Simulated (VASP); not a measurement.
# ZnSnN2: structure and properties in VASP, part 4 of 6

Aim: relax ZnSnN2, then compute properties on the relaxed cell. The start is a computed cell from the Materials Project.

VASP 6.6.1; PBEsol; plane waves and PAW (Zn, Sn_d, N).

So far, gap on the k-mesh (eV): step 2 (relaxing cell and atoms (PBEsol)) 0.150; step 3 (density, ELF and potential (PBEsol)) 0.150. The relaxed cell has a, b, c = 5.836, 6.720, 5.468 Å (conventional setting).

### 5. Density of states (PBEsol)

Here the states are counted by energy and projected on the atoms. The mesh is finer than in the run before.

Input file INCAR:

```
SYSTEM = ZnSnN2
PREC = Accurate
ENCUT = 520
EDIFF = 1E-06
NELM = 100
ISMEAR = -5
SIGMA = 0.05
LREAL = .FALSE.
ALGO = Normal
GGA = PS
NBANDS = 109
LORBIT = 11
LWAVE = .FALSE.
LCHARG = .FALSE.
KPAR = 8
NEDOS = 2001
```

Input file POSCAR:

```
ZnSnN2
1.0
    5.8360657123      0.0000000000      0.0000000000
    0.0000000000      6.7203245607      0.0000000000
    0.0000000000      0.0000000000      5.4677603947
Zn Sn N
4 4 8
Direct
    0.5830873787      0.8749415132      0.9989062160
    0.4169126213      0.1250584868      0.4989062160
    0.9169126213      0.3749415132      0.4989062160
    0.0830873787      0.6250584868      0.9989062160
    0.5882806776      0.3750639218      0.9993234723
    0.4117193224      0.6249360782      0.4993234723
    0.9117193224      0.8750639218      0.4993234723
    0.0882806776      0.1249360782      0.9993234723
    0.5830128966      0.3733646601      0.3792424660
    0.4169871034      0.6266353399      0.8792424660
    0.9169871034      0.8733646601      0.8792424660
    0.0830128966      0.1266353399      0.3792424660
    0.5790743239      0.8767460613      0.3725288558
    0.4209256761      0.1232539387      0.8725288558
    0.9209256761      0.3767460613      0.8725288558
    0.0790743239      0.6232539387      0.3725288558
```

Input file KPOINTS:

```
Automatic mesh
0
Gamma
5 5 5
0 0 0
```

PAW data sets: Zn, Sn_d and N (PBE family, release 64).

Started as:

```sh
mpirun -np 8 vasp_std
```

What it wrote:

```text
[banner, memory and clock lines left out]
running    8 mpi-ranks, on    1 nodes
 distrk:  each k-point on    1 cores,    8 groups
 distr:  one band on    1 cores,    1 groups

 POSCAR found type information on POSCAR ZnSnN
 POSCAR found :  3 types and      16 ions
|                                                                             |
|           W    W    AA    RRRRR   N    N  II  N    N   GGGG   !!!           |
|           W    W   A  A   R    R  NN   N  II  NN   N  G    G  !!!           |
|           W    W  A    A  R    R  N N  N  II  N N  N  G       !!!           |
|           W WW W  AAAAAA  RRRRR   N  N N  II  N  N N  G  GGG   !            |
|           WW  WW  A    A  R   R   N   NN  II  N   NN  G    G                |
|           W    W  A    A  R    R  N    N  II  N    N   GGGG   !!!           |
|                                                                             |
|     For optimal performance we recommend to set                             |
|       NCORE = 2 up to number-of-cores-per-socket                            |
|     NCORE specifies how many cores store one orbital (NPAR=cpu/NCORE).      |
|     This setting can greatly improve the performance of VASP for DFT.       |
|     The default, NCORE=1 might be grossly inefficient on modern             |
|     multi-core architectures or massively parallel machines. Do your        |
|     Unfortunately you need to use the default for GW and RPA                |
|     calculations (for HF NCORE is supported but not extensively tested      |
|     yet).                                                                   |
|                                                                             |

 [... a notice as in an earlier step ...]

 LDA part: xc-table for (Slater+PW92), standard interpolation
 POSCAR, INCAR and KPOINTS ok, starting setup
 FFT: planning ... GRIDC
 FFT: planning ... GRID_SOFT
 FFT: planning ... GRID
 WAVECAR not read
 entering main loop
       N       E                     dE             d eps       ncg     rms          rms(c)
DAV:   1     0.182827817070E+04    0.18283E+04   -0.57913E+04  6354   0.205E+03
DAV:   2     0.330016529570E+03   -0.14983E+04   -0.13475E+04  5886   0.592E+02
DAV:   3    -0.660576095925E+02   -0.39607E+03   -0.37224E+03  6280   0.231E+02
DAV:   4    -0.106392868163E+03   -0.40335E+02   -0.39447E+02  6892   0.787E+01
DAV:   5    -0.107552976684E+03   -0.11601E+01   -0.11571E+01  6599   0.149E+01    0.252E+01
DAV:   6    -0.916330832742E+02    0.15920E+02   -0.14060E+01  9625   0.657E+01    0.124E+01
DAV:   7    -0.933083372180E+02   -0.16753E+01   -0.20001E+01  6199   0.147E+01    0.836E+00
DAV:   8    -0.930593401122E+02    0.24900E+00   -0.15842E+00  7765   0.632E+00    0.386E+00
DAV:   9    -0.929346457742E+02    0.12469E+00   -0.31910E-01  7239   0.291E+00    0.126E+00
DAV:  10    -0.929139956193E+02    0.20650E-01   -0.58380E-02  8284   0.112E+00    0.522E-01
DAV:  11    -0.929161701157E+02   -0.21745E-02   -0.17769E-02  6503   0.885E-01    0.342E-01
DAV:  12    -0.929151980881E+02    0.97203E-03   -0.34147E-03  8500   0.700E-01    0.141E-01
DAV:  13    -0.929152834412E+02   -0.85353E-04   -0.11515E-03  6532   0.112E-01    0.154E-01
DAV:  14    -0.929151768214E+02    0.10662E-03   -0.10493E-04  7884   0.476E-02    0.808E-02
DAV:  15    -0.929151519466E+02    0.24875E-04   -0.25248E-04  8292   0.108E-01    0.472E-02
DAV:  16    -0.929151481850E+02    0.37616E-05   -0.26628E-05  7114   0.426E-02    0.183E-02
DAV:  17    -0.929151472661E+02    0.91890E-06   -0.42675E-06  5700   0.944E-03
   1 F= -.92915147E+02 E0= -.92915147E+02  d E =0.000000E+00
```

It took 2.9 min on 8 MPI ranks of AMD EPYC 7R43, shared host; peak memory 4.7 GiB.

From OUTCAR (step 5):

```text
   k-points           NKPTS =     27   k-points in BZ     NKDIM =     27   number of bands    NBANDS=    109

   NELECT =     144.0000    total number of electrons

 E-fermi :   5.3472

 k-point     1 :       0.0000    0.0000    0.0000
  band No.  band energies     occupation
    ...
     68       4.4380      2.00000
     69       4.5328      2.00000
     70       5.2549      2.00000
     71       5.3011      2.00000
     72       5.3380      2.00000
     73       5.4894      0.00000
     74       8.0548      0.00000
     75       8.9395      0.00000
     76       9.4766      0.00000
     77      10.1754      0.00000
    ...

  Total        0.1355220      0.0534608      0.1983343      0.0000000      0.0000000      0.0000000
  in kB        1.0125131      0.3994165      1.4817964      0.0000000      0.0000000      0.0000000
  external PRESSURE =       0.9645753 kB  Pullay stress =       0.0000000 kB

 POSITION                                       TOTAL-FORCE (eV/Angst)
 -----------------------------------------------------------------------------------
      3.40294      5.87989      5.46178         0.000158      0.001252      0.005199
      2.43313      0.84043      2.72790        -0.000158     -0.001252      0.005199
      5.35116      2.51973      2.72790        -0.000158      0.001252      0.005199
      0.48490      4.20060      5.46178         0.000158     -0.001252      0.005199
      3.43324      2.52055      5.46406         0.002739      0.001548     -0.002093
      2.40282      4.19977      2.73018        -0.002739     -0.001548     -0.002093
      5.32085      5.88071      2.73018        -0.002739      0.001548     -0.002093
      0.51521      0.83961      5.46406         0.002739     -0.001548     -0.002093
      3.40250      2.50913      2.07361         0.005230     -0.000886      0.000963
      2.43356      4.21119      4.80749        -0.005230      0.000886      0.000963
      5.35160      5.86929      4.80749        -0.005230     -0.000886      0.000963
      0.48447      0.85103      2.07361         0.005230      0.000886      0.000963
      3.37952      5.89202      2.03690        -0.001770      0.001320     -0.004069
      2.45655      0.82831      4.77078         0.001770     -0.001320     -0.004069
      5.37458      2.53186      4.77078         0.001770      0.001320     -0.004069
      0.46148      4.18847      2.03690        -0.001770     -0.001320     -0.004069
 -----------------------------------------------------------------------------------
    total drift:                                0.000000     -0.000000     -0.003064

  FREE ENERGIE OF THE ION-ELECTRON SYSTEM (eV)
  ---------------------------------------------------
  free  energy   TOTEN  =       -92.9151472661 eV

  energy  without entropy=      -92.9151472661  energy(sigma->0) =      -92.91514727

[... 7 parts as in an earlier step ...]

[... 9 further parts left out ...]
```

Numbers from this step:

| Quantity | Value |
| --- | --- |
| irreducible k points | 27 |
| free energy (TOTEN) | -92.9151 eV |
| Fermi energy | 5.347 eV |
| pressure | 0.09646 GPa |
| gap on the k-mesh | 0.1514 eV |
| least direct gap on the k-mesh | 0.1514 eV |

The density of states has structure finer than the step of the table below, so its rows give means over 0.5 eV, whole bins alone (the curve runs from -12.0 to 4.26 eV). Peaks (eV: height): total -5.91: 32.0, -5.60: 59.0, -5.45: 41.3, -5.21: 45.4; N p -5.60: 4.90, -2.11: 4.41, -1.56: 5.92, -0.86: 7.33; Zn d -5.60: 47.2, -5.45: 33.3, -5.14: 39.9, -4.98: 26.9; Sn p -5.91: 1.66, -3.97: 0.967, -3.04: 1.47, -2.11: 1.16; Zn p -5.60: 0.347, -1.56: 0.815, -0.86: 0.957, 2.94: 0.286.

States under -12.0 eV and over 4.3 eV are left out. Density of states against energy, zero at the valence-band top; means over each step; 7 of 8 lines; values in states/eV/cell:

```
energy (eV)   total      N p     Zn d     Sn p     Zn p     Sn s     Zn s
       -8.0       0        0        0        0        0        0        0
       -7.5    3.31    0.659    0.370   0.0739   0.0374     1.20   0.0150
       -7.0    8.36     1.54     1.62    0.234    0.106     2.28   0.0826
       -6.5    4.06    0.695     1.19    0.127   0.0319    0.750    0.116
       -6.0    13.5     1.71     8.12    0.574   0.0779   0.0971    0.449
       -5.5    36.0     2.71     28.7    0.532    0.171    0.182    0.283
       -5.0    26.7     1.29     22.2    0.327   0.0760    0.558    0.324
       -4.5    9.65     1.55     4.59    0.502    0.124    0.286    0.581
       -4.0    7.89     1.84     2.27    0.631    0.157    0.191    0.543
       -3.5    7.60     2.23     1.45    0.884    0.214    0.149    0.331
       -3.0    9.69     3.30     1.33     1.26    0.272    0.130    0.335
       -2.5    8.05     2.95     1.05    0.934    0.317   0.0988    0.152
       -2.0    9.80     3.86     1.21    0.904    0.472    0.104    0.114
       -1.5    12.3     5.26     1.44    0.756    0.716   0.0921   0.0922
       -1.0    11.0     5.06     1.44    0.400    0.673   0.0427   0.0428
       -0.5    6.58     3.29    0.847    0.186    0.303  0.00726  0.00645
        0.0   0.709    0.379   0.0903   0.0131   0.0210   1.3e-4   1.4e-4
        0.5  0.0162  0.00398   9.3e-5   2.5e-5   1.9e-5  0.00157   8.7e-4
        1.0  0.0939   0.0246  0.00193  0.00130  0.00140  0.00898  0.00459
        1.5   0.361    0.110  0.00727  0.00716  0.00663   0.0335   0.0125
        2.0   0.910    0.280   0.0129   0.0258   0.0209   0.0930   0.0232
        2.5    1.84    0.534   0.0179   0.0720   0.0508    0.222   0.0319
        3.0    5.26     1.26   0.0463    0.288    0.177    0.807   0.0651
        3.5    3.50    0.738   0.0456    0.266    0.102    0.517   0.0731
        4.0    4.62    0.835   0.0821    0.493    0.128    0.508    0.152
```

The gap on this mesh is 0.15 eV. In the top eV of the valence band the largest shares in the PAW spheres are N p 49 %, Zn d 13 % and Zn p 5 %; in the lowest eV of the conduction band, N p 25 %, N s 18 % and Sn s 10 %. The rest lies in smaller channels or between the spheres.

[end of part 4 of 6]

[Lines on the potential files, build, host, timing and source positions are cut from VASP's logs without a mark.]

[Logs are printed without paths, hosts, clocks, repeated set-up lines and the standing remarks that a program may print on its own settings, such as how far it seeks lower states.]

[Hosts, paths, dates, database ids (printed as entryN), source tags and the programs' standing remarks are cut or masked in the printed files.]

[A measured line is paired with the nearest computed mode of its activity, which favours agreement.]

[In band tables of VASP the shares of atoms and orbitals are scaled to a sum of 1 inside the atoms' spheres.]
